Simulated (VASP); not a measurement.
# Gap, carriers and strain in CdCl2 (R-3m), part 2 of 11

Aim: the gap of CdCl2, the masses at its band edges and their response to strain. The start is a cell from a database of measured crystal structures.

VASP 6.6.1, plane waves and PAW; the level of theory is named at each step.

So far: Set-up; Relaxation of the atoms.

The database entry behind the starting cell has ideal inner coordinates that were not refined, so it need not match the best structure at ambient conditions.

## (3) Bands on a dense mesh

Level of this step: PBEsol; plane waves and PAW (Cd, Cl) (VASP).

A dense even mesh and a path are solved together, since either alone can miss a band edge.

The input, INCAR:

```
SYSTEM = CdCl2
PREC = Accurate
ENCUT = 400
EDIFF = 1E-06
NELM = 100
ISMEAR = 0
SIGMA = 0.02
LREAL = .FALSE.
ALGO = Normal
GGA = PS
NBANDS = 26
LORBIT = 11
LWAVE = .FALSE.
LCHARG = .FALSE.
KPAR = 4
ISIF = 2
```

The input, POSCAR:

```
CdCl2
1.0
    1.9250000420      1.1113992930      5.8200000000
   -1.9250000420      1.1113992930      5.8200000000
    0.0000000000     -2.2227985850      5.8200000000
Cd Cl
1 2
Direct
    0.0000000000      0.0000000000      0.0000000000
    0.2525217022      0.2525217022      0.2525217022
    0.7474782978      0.7474782978      0.7474782978
```

The input, KPOINTS:

```
Automatic mesh
0
Gamma
12 12 12
0 0 0
```

The input, KPOINTS_OPT:

```
Line mode
24
Line-mode
Reciprocal
  0.00000000   0.00000000   0.00000000 GAMMA
  0.50000000   0.00000000   0.00000000 L

  0.50000000   0.00000000   0.00000000 L
  0.50000000   0.19097768  -0.19097768 B1

  0.80902232   0.50000000   0.19097768 B
  0.50000000   0.50000000   0.50000000 Z

  0.50000000   0.50000000   0.50000000 Z
  0.00000000   0.00000000   0.00000000 GAMMA

  0.00000000   0.00000000   0.00000000 GAMMA
  0.34548884   0.00000000  -0.34548884 X

  0.65451116   0.34548884   0.00000000 Q
  0.50000000   0.50000000   0.00000000 F

  0.50000000   0.50000000   0.00000000 F
  0.65451116   0.65451116   0.19097768 P1

  0.65451116   0.65451116   0.19097768 P1
  0.50000000   0.50000000   0.50000000 Z

  0.50000000   0.00000000   0.00000000 L
  0.80902232   0.34548884   0.34548884 P
```

Potentials, in the order of the species: Cd and Cl (PBE family, release 64).

Run with:

```console
mpirun -np 4 vasp_std
```

What it wrote:

```text
[banner, memory and clock lines left out]
running    4 mpi-ranks, on    1 nodes
 distrk:  each k-point on    1 cores,    4 groups
 distr:  one band on    1 cores,    1 groups

 POSCAR found type information on POSCAR CdCl
 POSCAR found :  2 types and       3 ions
 [... a notice as in an earlier step ...]

 LDA part: xc-table for (Slater+PW92), standard interpolation
 POSCAR, INCAR and KPOINTS ok, starting setup
 FFT: planning ... GRIDC
 FFT: planning ... GRID_SOFT
 FFT: planning ... GRID
 WAVECAR not read
 entering main loop
       N       E                     dE             d eps       ncg     rms          rms(c)
DAV:   1     0.154113242478E+03    0.15411E+03   -0.10852E+04 10164   0.734E+02
DAV:   2    -0.292996742912E+00   -0.15441E+03   -0.14702E+03 11956   0.212E+02
DAV:   3    -0.890064086889E+01   -0.86076E+01   -0.85703E+01 12114   0.519E+01
DAV:   4    -0.897395264198E+01   -0.73312E-01   -0.73291E-01 12214   0.487E+00
DAV:   5    -0.897499684335E+01   -0.10442E-02   -0.10442E-02 12204   0.579E-01    0.831E+00
DAV:   6    -0.845858567949E+01    0.51641E+00   -0.68289E-01 11546   0.102E+01    0.675E+00
DAV:   7    -0.841937817089E+01    0.39208E-01   -0.23146E-01 11792   0.293E+00    0.320E+00
DAV:   8    -0.841634942370E+01    0.30287E-02   -0.48196E-02 11844   0.202E+00    0.552E-01
DAV:   9    -0.841568350623E+01    0.66592E-03   -0.53770E-03 12000   0.840E-01    0.226E-01
DAV:  10    -0.841570107177E+01   -0.17566E-04   -0.51043E-04 11516   0.168E-01    0.419E-02
DAV:  11    -0.841571273951E+01   -0.11668E-04   -0.11982E-04 11250   0.970E-02    0.295E-02
DAV:  12    -0.841571804114E+01   -0.53016E-05   -0.16985E-05 10780   0.263E-02    0.939E-03
DAV:  13    -0.841571856113E+01   -0.51998E-06   -0.17727E-06 11210   0.113E-02
   1 F= -.84157186E+01 E0= -.84157186E+01  d E =-.126902E-24
 Start KPOINTS_OPT (optional k-point list driver)
k-point batch [1-189\216]
       N       E                     dE             ncg
DAV:   1     0.399739466040E+04   -0.97073E+05    10220
DAV:   2    -0.251102922487E+05   -0.29108E+05    11842
DAV:   3    -0.267218819228E+05   -0.16116E+04    12092
DAV:   4    -0.267358069870E+05   -0.13925E+02    12088
DAV:   5    -0.267360093383E+05   -0.20235E+00    12352
DAV:   6    -0.267360132309E+05   -0.38927E-02    12152
DAV:   7    -0.267360133155E+05   -0.84582E-04    12248
DAV:   8    -0.267360133172E+05   -0.16714E-05     9346
DAV:   9    -0.267360133174E+05   -0.24472E-06     8140
k-point batch [190-216\216]
       N       E                     dE             ncg
DAV:   1     0.908078609417E+05   -0.18143E+05     1420
DAV:   2     0.865697610824E+05   -0.42381E+04     1730
DAV:   3     0.863359305598E+05   -0.23383E+03     1734
DAV:   4     0.863339602856E+05   -0.19703E+01     1750
DAV:   5     0.863339316599E+05   -0.28626E-01     1756
DAV:   6     0.863339311232E+05   -0.53665E-03     1794
DAV:   7     0.863339311119E+05   -0.11289E-04     1690
DAV:   8     0.863339311117E+05   -0.21496E-06     1384
```

Wall time 1.9 min (4 MPI ranks of AMD EPYC 9R45, shared host); peak memory 2 GiB.

From OUTCAR (step 3):

```text
The static configuration has the point symmetry D_3d.

 Found    189 irreducible k-points:

   k-points           NKPTS =    189   k-points in BZ     NKDIM =    189   number of bands    NBANDS=     26

   NELECT =      26.0000    total number of electrons

 E-fermi :  -0.2138

 k-point     1 :       0.0000    0.0000    0.0000
  band No.  band energies     occupation
    ...
      9      -1.0463      2.00000
     10      -1.0463      2.00000
     11      -0.5665      2.00000
     12      -0.5665      2.00000
     13      -0.5598      2.00000
     14       3.0392      0.00000
     15       5.6164      0.00000
     16       8.5527      0.00000
     17       8.5527      0.00000
     18      10.5478      0.00000
    ...

 k-point     2 :       0.0833    0.0000    0.0000
  band No.  band energies     occupation
    ...
      9      -1.2772      2.00000
     10      -1.1005      2.00000
     11      -0.7671      2.00000
     12      -0.5804      2.00000
     13      -0.5209      2.00000
     14       3.3013      0.00000
     15       5.8617      0.00000
     16       8.1657      0.00000
     17       8.6739      0.00000
     18      10.7647      0.00000
    ...

  Total       -0.1723540     -0.1723540      0.1206624      0.0000000      0.0000000     -0.0000000
  in kB       -3.6962124     -3.6962124      2.5876621      0.0000000      0.0000000     -0.0000000
  external PRESSURE =      -1.6015876 kB  Pullay stress =       0.0000000 kB

 POSITION                                       TOTAL-FORCE (eV/Angst)
 -----------------------------------------------------------------------------------
      0.00000      0.00000      0.00000         0.000000     -0.000000      0.000000
      0.00000      0.00000      4.40903         0.000000      0.000000      0.000524
      0.00000      0.00000     13.05097         0.000000     -0.000000     -0.000524
 -----------------------------------------------------------------------------------
    total drift:                               -0.000000     -0.000000      0.000000

  FREE ENERGIE OF THE ION-ELECTRON SYSTEM (eV)
  ---------------------------------------------------
  free  energy   TOTEN  =        -8.4157185611 eV

  energy  without entropy=       -8.4157185611  energy(sigma->0) =       -8.41571856

[... 6 parts as in an earlier step ...]

[... 7 further parts left out ...]
```

This step gave:

```yaml
scf_cycles: 13
bands: 26
irreducible_k_points: 189
fermi_energy: -0.2138 eV
pressure: -0.1602 GPa
least_gap_on_mesh_and_path: 3.389 eV
least_direct_gap_on_mesh_and_path: 3.598 eV
least_direct_gap_at_k: 0.02174, 0, 0
```

Electronic bands along the path, in eV, zero at the valence-band top; v1 is the highest filled band, c1 the lowest empty one:

```
          point     v4     v3     v2     v1    c1    c2    c3    c4
              Γ  -0.70  -0.22  -0.22  -0.21  3.39  5.97  8.90  8.90
0.52 of the way  -1.35  -1.15  -0.30  -0.29  4.82  7.12  8.25  9.73
              L  -1.58  -1.56  -0.64  -0.33  4.95  7.28  9.34  9.78
0.52 of the way  -2.00  -1.84  -0.48  -0.45  5.27  8.20  9.12  9.14
             B1  -2.13  -1.72  -0.45  -0.33  5.24  8.07  8.47  9.46
      jump to B  -2.13  -1.72  -0.45  -0.33  5.24  8.07  8.47  9.46
0.48 of the way  -1.38  -0.84  -0.70  -0.24  4.99  7.72  8.28  9.06
              Z  -0.81  -0.81  -0.11  -0.11  4.50  6.03  9.20  9.20
0.52 of the way  -0.76  -0.70  -0.16  -0.16  3.90  6.02  9.03  9.03
              Γ  -0.70  -0.22  -0.22  -0.21  3.39  5.97  8.90  8.90
0.52 of the way  -1.91  -1.08  -0.70  -0.02  5.07  7.51  8.11  9.59
              X  -2.29  -1.75  -0.45  -0.35  5.26  8.22  8.41  9.75
      jump to Q  -2.29  -1.75  -0.45  -0.35  5.26  8.22  8.41  9.75
0.48 of the way  -1.99  -1.25  -0.36  -0.13  4.82  7.19  8.62  9.39
              F  -1.74  -1.19  -0.09   0.00  4.42  6.51  8.85  9.46
0.48 of the way  -1.73  -1.20  -0.10  -0.05  4.45  6.58  8.88  9.49
             P1  -1.69  -1.23  -0.21  -0.14  4.55  6.79  8.99  9.60
0.48 of the way  -1.24  -0.88  -0.70  -0.12  4.89  7.19  8.66  9.66
              Z  -0.81  -0.81  -0.11  -0.11  4.50  6.03  9.20  9.20
      jump to L  -1.58  -1.56  -0.64  -0.33  4.95  7.28  9.34  9.78
0.52 of the way  -1.61  -1.45  -0.49  -0.26  4.80  7.14  9.23  9.57
              P  -1.69  -1.23  -0.21  -0.14  4.55  6.79  8.99  9.60
```

Of the projections kept (Cd, Cl), the largest for each band there; the rest of the weight can lie on other orbitals:

```
point       v4       v3       v2       v1       c1       c2       c3       c4
    Γ  Cl 0.97  Cl 0.86  Cl 0.86  Cl 0.99  Cd 0.51  Cd 0.72  Cd 0.94  Cd 0.94
    L  Cl 0.95  Cl 0.93  Cl 0.87  Cl 0.87  Cd 0.61  Cd 0.57  Cd 0.50  Cl 0.53
   B1  Cl 0.85  Cl 0.90  Cl 0.90  Cl 0.89  Cd 0.57  Cd 0.59  Cl 0.60  Cd 0.51
    B  Cl 0.85  Cl 0.90  Cl 0.90  Cl 0.89  Cd 0.57  Cd 0.59  Cl 0.60  Cd 0.51
    Z  Cl 0.97  Cl 0.97  Cl 0.86  Cl 0.86  Cl 0.55  Cd 0.58  Cd 0.92  Cd 0.92
    Γ  Cl 0.97  Cl 0.86  Cl 0.86  Cl 0.99  Cd 0.51  Cd 0.72  Cd 0.94  Cd 0.94
```

At this level the gap is 3.39 eV.

The path shows an indirect gap of 3.39 eV (valence top at F, conduction bottom at Γ). The least direct gap is 3.60 eV.

## (4) Effective masses

Masses follow from the curvature at each edge; two step lengths test the parabola and the numerical noise.

The input, INCAR:

```
SYSTEM = CdCl2
PREC = Accurate
ENCUT = 400
EDIFF = 1E-08
NELM = 100
ISMEAR = 0
SIGMA = 0.02
LREAL = .FALSE.
ALGO = Normal
GGA = PS
NBANDS = 19
LORBIT = 11
LWAVE = .FALSE.
LCHARG = .FALSE.
KPAR = 4
```

POSCAR is that of step 3.

The input, KPOINTS:

```
Automatic mesh
0
Gamma
8 8 8
0 0 0
```

The input, KPOINTS_OPT:

```
points round the band edges
26
Reciprocal
  0.5000000000   0.5000000000   0.0000000000 1
  0.0000000000   0.0000000000   0.0000000000 1
  0.4975490138   0.5024509862  -0.0000000000 1
  0.5024509862   0.4975490138   0.0000000000 1
  0.4985849225   0.4985849225   0.0028301551 1
  0.5014150775   0.5014150775  -0.0028301551 1
  0.4925897458   0.4925897458  -0.0074102542 1
  0.5074102542   0.5074102542   0.0074102542 1
  0.4908088018   0.5091911982  -0.0000000000 1
  0.5091911982   0.4908088018   0.0000000000 1
  0.4946934593   0.4946934593   0.0106130815 1
  0.5053065407   0.5053065407  -0.0106130815 1
  0.4722115469   0.4722115469  -0.0277884531 1
  0.5277884531   0.5277884531   0.0277884531 1
 -0.0024509862   0.0024509862  -0.0000000000 1
  0.0024509862  -0.0024509862   0.0000000000 1
 -0.0014150775  -0.0014150775   0.0028301551 1
  0.0014150775   0.0014150775  -0.0028301551 1
 -0.0074102542  -0.0074102542  -0.0074102542 1
  0.0074102542   0.0074102542   0.0074102542 1
 -0.0091911982   0.0091911982  -0.0000000000 1
  0.0091911982  -0.0091911982   0.0000000000 1
 -0.0053065407  -0.0053065407   0.0106130815 1
  0.0053065407   0.0053065407  -0.0106130815 1
 -0.0277884531  -0.0277884531  -0.0277884531 1
  0.0277884531   0.0277884531   0.0277884531 1
```

Run with:

```console
mpirun -np 4 vasp_std
```

What it wrote:

```text
[... set-up lines as in an earlier step ...]
 entering main loop
       N       E                     dE             d eps       ncg     rms          rms(c)
DAV:   1     0.158423596533E+03    0.15842E+03   -0.11217E+04  2510   0.100E+03
DAV:   2     0.452006692574E+00   -0.15797E+03   -0.15315E+03  3024   0.266E+02
DAV:   3    -0.887514466888E+01   -0.93272E+01   -0.92978E+01  2863   0.675E+01
DAV:   4    -0.897357958990E+01   -0.98435E-01   -0.98403E-01  3159   0.728E+00
DAV:   5    -0.897495088289E+01   -0.13713E-02   -0.13712E-02  3080   0.815E-01    0.831E+00
DAV:   6    -0.845557926219E+01    0.51937E+00   -0.91501E-01  2737   0.139E+01    0.675E+00
DAV:   7    -0.841953845720E+01    0.36041E-01   -0.31843E-01  2832   0.432E+00    0.318E+00
DAV:   8    -0.841692169381E+01    0.26168E-02   -0.67718E-02  2811   0.313E+00    0.576E-01
DAV:   9    -0.841560863773E+01    0.13131E-02   -0.91903E-03  2795   0.137E+00    0.215E-01
DAV:  10    -0.841566402044E+01   -0.55383E-04   -0.79919E-04  2963   0.221E-01    0.410E-02
DAV:  11    -0.841566210263E+01    0.19178E-05   -0.10314E-04  2778   0.116E-01    0.220E-02
DAV:  12    -0.841567384001E+01   -0.11737E-04   -0.21518E-05  2639   0.399E-02    0.584E-03
DAV:  13    -0.841567411945E+01   -0.27944E-06   -0.24466E-06  3115   0.194E-02    0.461E-03
DAV:  14    -0.841567452832E+01   -0.40887E-06   -0.56288E-07  2574   0.556E-03    0.225E-03
DAV:  15    -0.841567450796E+01    0.20355E-07   -0.35764E-08  2493   0.207E-03    0.716E-04
DAV:  16    -0.841567449504E+01    0.12924E-07   -0.12884E-08  2055   0.717E-04    0.333E-04
DAV:  17    -0.841567449767E+01   -0.26257E-08   -0.19060E-09  2044   0.313E-04
   1 F= -.84156745E+01 E0= -.84156745E+01  d E =-.230527E-21
 Start KPOINTS_OPT (optional k-point list driver)
k-point batch [1-26\26]
       N       E                     dE             ncg
DAV:   1     0.263879616360E+04   -0.94969E+04     1004
DAV:   2    -0.151290526996E+04   -0.41517E+04     1220
DAV:   3    -0.175968146392E+04   -0.24678E+03     1126
DAV:   4    -0.176221311827E+04   -0.25317E+01     1150
DAV:   5    -0.176225314539E+04   -0.40027E-01     1210
DAV:   6    -0.176225393515E+04   -0.78976E-03     1199
DAV:   7    -0.176225395395E+04   -0.18801E-04     1250
DAV:   8    -0.176225395444E+04   -0.48146E-06     1226
DAV:   9    -0.176225395445E+04   -0.12095E-07      887
DAV:  10    -0.176225395445E+04   -0.26193E-09      664
```

It took 30 s on 4 MPI ranks; peak memory 1.1 GiB.

OUTCAR, selected parts (step 4):

```text
The static configuration has the point symmetry D_3d.

 Found     65 irreducible k-points:

   NELECT =      26.0000    total number of electrons

 E-fermi :  -0.2233

 k-point     1 :       0.0000    0.0000    0.0000
  band No.  band energies     occupation
    ...
      9      -1.0463      2.00000
     10      -1.0463      2.00000
     11      -0.5665      2.00000
     12      -0.5665      2.00000
     13      -0.5597      2.00000
     14       3.0391      0.00000
     15       5.6165      0.00000
     16       8.5527      0.00000
     17       8.5527      0.00000
     18      10.5471      0.00000
    ...

 k-point     2 :       0.1250   -0.0000    0.0000
  band No.  band energies     occupation
    ...
      9      -1.5091      2.00000
     10      -1.1666      2.00000
     11      -0.9504      2.00000
     12      -0.5943      2.00000
     13      -0.5304      2.00000
     14       3.5780      0.00000
     15       6.1327      0.00000
     16       7.8626      0.00000
     17       8.8128      0.00000
     18      10.6736      0.00000
    ...

  Total       -0.1802861     -0.1802861      0.1137503      0.0000000      0.0000000      0.0000000
  in kB       -3.8663193     -3.8663193      2.4394277      0.0000000      0.0000000      0.0000000
  external PRESSURE =      -1.7644036 kB  Pullay stress =       0.0000000 kB

 POSITION                                       TOTAL-FORCE (eV/Angst)
 -----------------------------------------------------------------------------------
      0.00000      0.00000      0.00000         0.000000      0.000000      0.000000
      0.00000      0.00000      4.40903        -0.000000      0.000000      0.000520
      0.00000      0.00000     13.05097        -0.000000     -0.000000     -0.000520
 -----------------------------------------------------------------------------------
    total drift:                               -0.000000     -0.000000      0.000000

  FREE ENERGIE OF THE ION-ELECTRON SYSTEM (eV)
  ---------------------------------------------------
  free  energy   TOTEN  =        -8.4156744977 eV

  energy  without entropy=       -8.4156744977  energy(sigma->0) =       -8.41567450

[... 9 parts as in an earlier step ...]

[... 5 further parts left out ...]
```

Numbers from this step:

```yaml
scf_cycles: 17
bands: 19
irreducible_k_points: 65
fermi_energy: -0.2233 eV
pressure: -0.1764 GPa
```

Central differences; holes have negative curvature. Effective masses along the Cartesian axes:

```
edge  band from the gap  direction  step (Å⁻¹)  mass (electron masses)
 VBM                 -1          x       0.008                  -2.006
 VBM                 -1          y       0.008                   -2.09
 VBM                 -1          z       0.008                 -0.7761
 VBM                 -1          x        0.03                  -2.106
 VBM                 -1          y        0.03                  -2.088
 VBM                 -1          z        0.03                 -0.7766
 CBM                  1          x       0.008                  0.3412
 CBM                  1          y       0.008                  0.3407
 CBM                  1          z       0.008                  0.3945
 CBM                  1          x        0.03                  0.3426
 CBM                  1          y        0.03                  0.3426
 CBM                  1          z        0.03                  0.3952
```

The run ends at a pressure of -0.18 GPa, with forces up to 5.2e-4 eV/Å.

(Continued in part 3 of 11.)

[Lines on the potential files, build, host, timing and source positions are cut from VASP's logs without a mark.]

[Logs are printed without paths, hosts, clocks, repeated set-up lines and the standing remarks that a program may print on its own settings, such as how far it seeks lower states.]

[Hosts, paths, dates, database ids (printed as entryN), source tags and the programs' standing remarks are cut or masked in the printed files.]

[In band tables of VASP the shares of atoms and orbitals are scaled to a sum of 1 inside the atoms' spheres.]

[Gaps and slopes under strain along one axis are those of the sampled path and mesh points; where strain splits equal valleys, another of them can be the edge.]
